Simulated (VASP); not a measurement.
MgAu, 2 atoms in the cell. Symmetry: P4mm, No. 99, tetragonal system. The conventional cell has a = 3.259 Å, b = 3.259 Å, c = 3.259 Å, α = 90.00°, β = 90.00°, γ = 90.00°. Au (site symmetry 4mm) is surrounded by 8 Mg at 2.78 to 2.87 Å. Around Mg (site symmetry 4mm) lie 8 Au at 2.78 to 2.87 Å. 

```yaml
Program: VASP 6.6.1
Task: md scan
Functional: PBEsol
Potentials_or_basis: VASP PAW PBE potentials, release 64 (Au, Mg)
Cutoff: 300 eV
k_mesh: 5 × 5 × 5
Occupations: methfessel-paxton, width 0.15 eV
Spin: no spin polarisation
Mode_name: optical mode at Gamma along x
Step_ang: 0.02
Start_ang: -0.08
Mode_mass_amu: 21.6353
Ladder: scan
Ladder_role: point
Ladder_axis: k_mesh
Ladder_value: 5 × 5 × 5
Further_INCAR_settings: ALGO = Normal; EDIFF = 1e-07; ISYM = 0; IBRION = 0; POTIM = 1; NSW = 9
```

Potentials or basis: VASP PAW PBE potentials, release 64 (Au, Mg).

The run is started by

```bash
$ cat potpaw_PBE.64/Au/POTCAR potpaw_PBE.64/Mg/POTCAR > POTCAR
$ mpirun -np 2 vasp_std > vasp.out
```

Hardware: 2 MPI ranks on Intel(R) Xeon(R) Platinum 8375C CPU @ 2.90GHz (Ice Lake) (shared host).

Estimate the wall time of this run.

Wall time 19 s on 2 MPI ranks on Intel(R) Xeon(R) Platinum 8375C CPU @ 2.90GHz (Ice Lake), with other jobs on the host, peak memory 0.13 GiB a rank. Counts: scf iterations 45, k points 63, ion steps 9.
